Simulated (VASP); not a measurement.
## YTl: single point with PBEsol

The system is YTl.

```
Y Tl
1.0
     3.75100    0.00000    0.00000
     0.00000    3.75100    0.00000
     0.00000    0.00000    3.75100
Y Tl
1 1
Cartesian
  1.8755 1.8755 1.8755
  0.0000 0.0000 0.0000
```

```
Program                : VASP 6.6.1
Task                   : single point
Functional             : PBEsol
Potentials or basis    : VASP PAW PBE potentials, release 64 (Y_sv, Tl_d)
Cutoff                 : 520 eV
k mesh                 : 7 × 7 × 7
Occupations            : fermi-dirac, width 0.15 eV
Spin                   : no spin polarisation
Dipole correction      : no
Further INCAR settings : ALGO = Normal; EDIFF = 1e-06; NBANDS = 19
```

| Item | Value |
| --- | --- |
| Pressure | -0.6 GPa |
| Band gap on the k mesh | zero (band 12 reaches 6.03 eV, above the bottom of band 13 at 4.39 eV) |

Levels at points of the mesh, in eV from the Fermi level:
```tsv
k point	band 9	band 10	band 11	band 12	band 13	band 14	band 15	band 16
(0.00, 0.00, 0.00)	-11.47	-9.08	-0.15	-0.15	3.06	3.06	3.06	3.51
```

Run time: 38 s on 1 thread of Intel Xeon 8259CL, with other jobs on the host, peak memory 0.18 GiB.

Caveat: the PAW data sets were made with another functional, which shifts forces and pressure a little; spin-orbit coupling is left out, which moves the levels of the heavy elements.
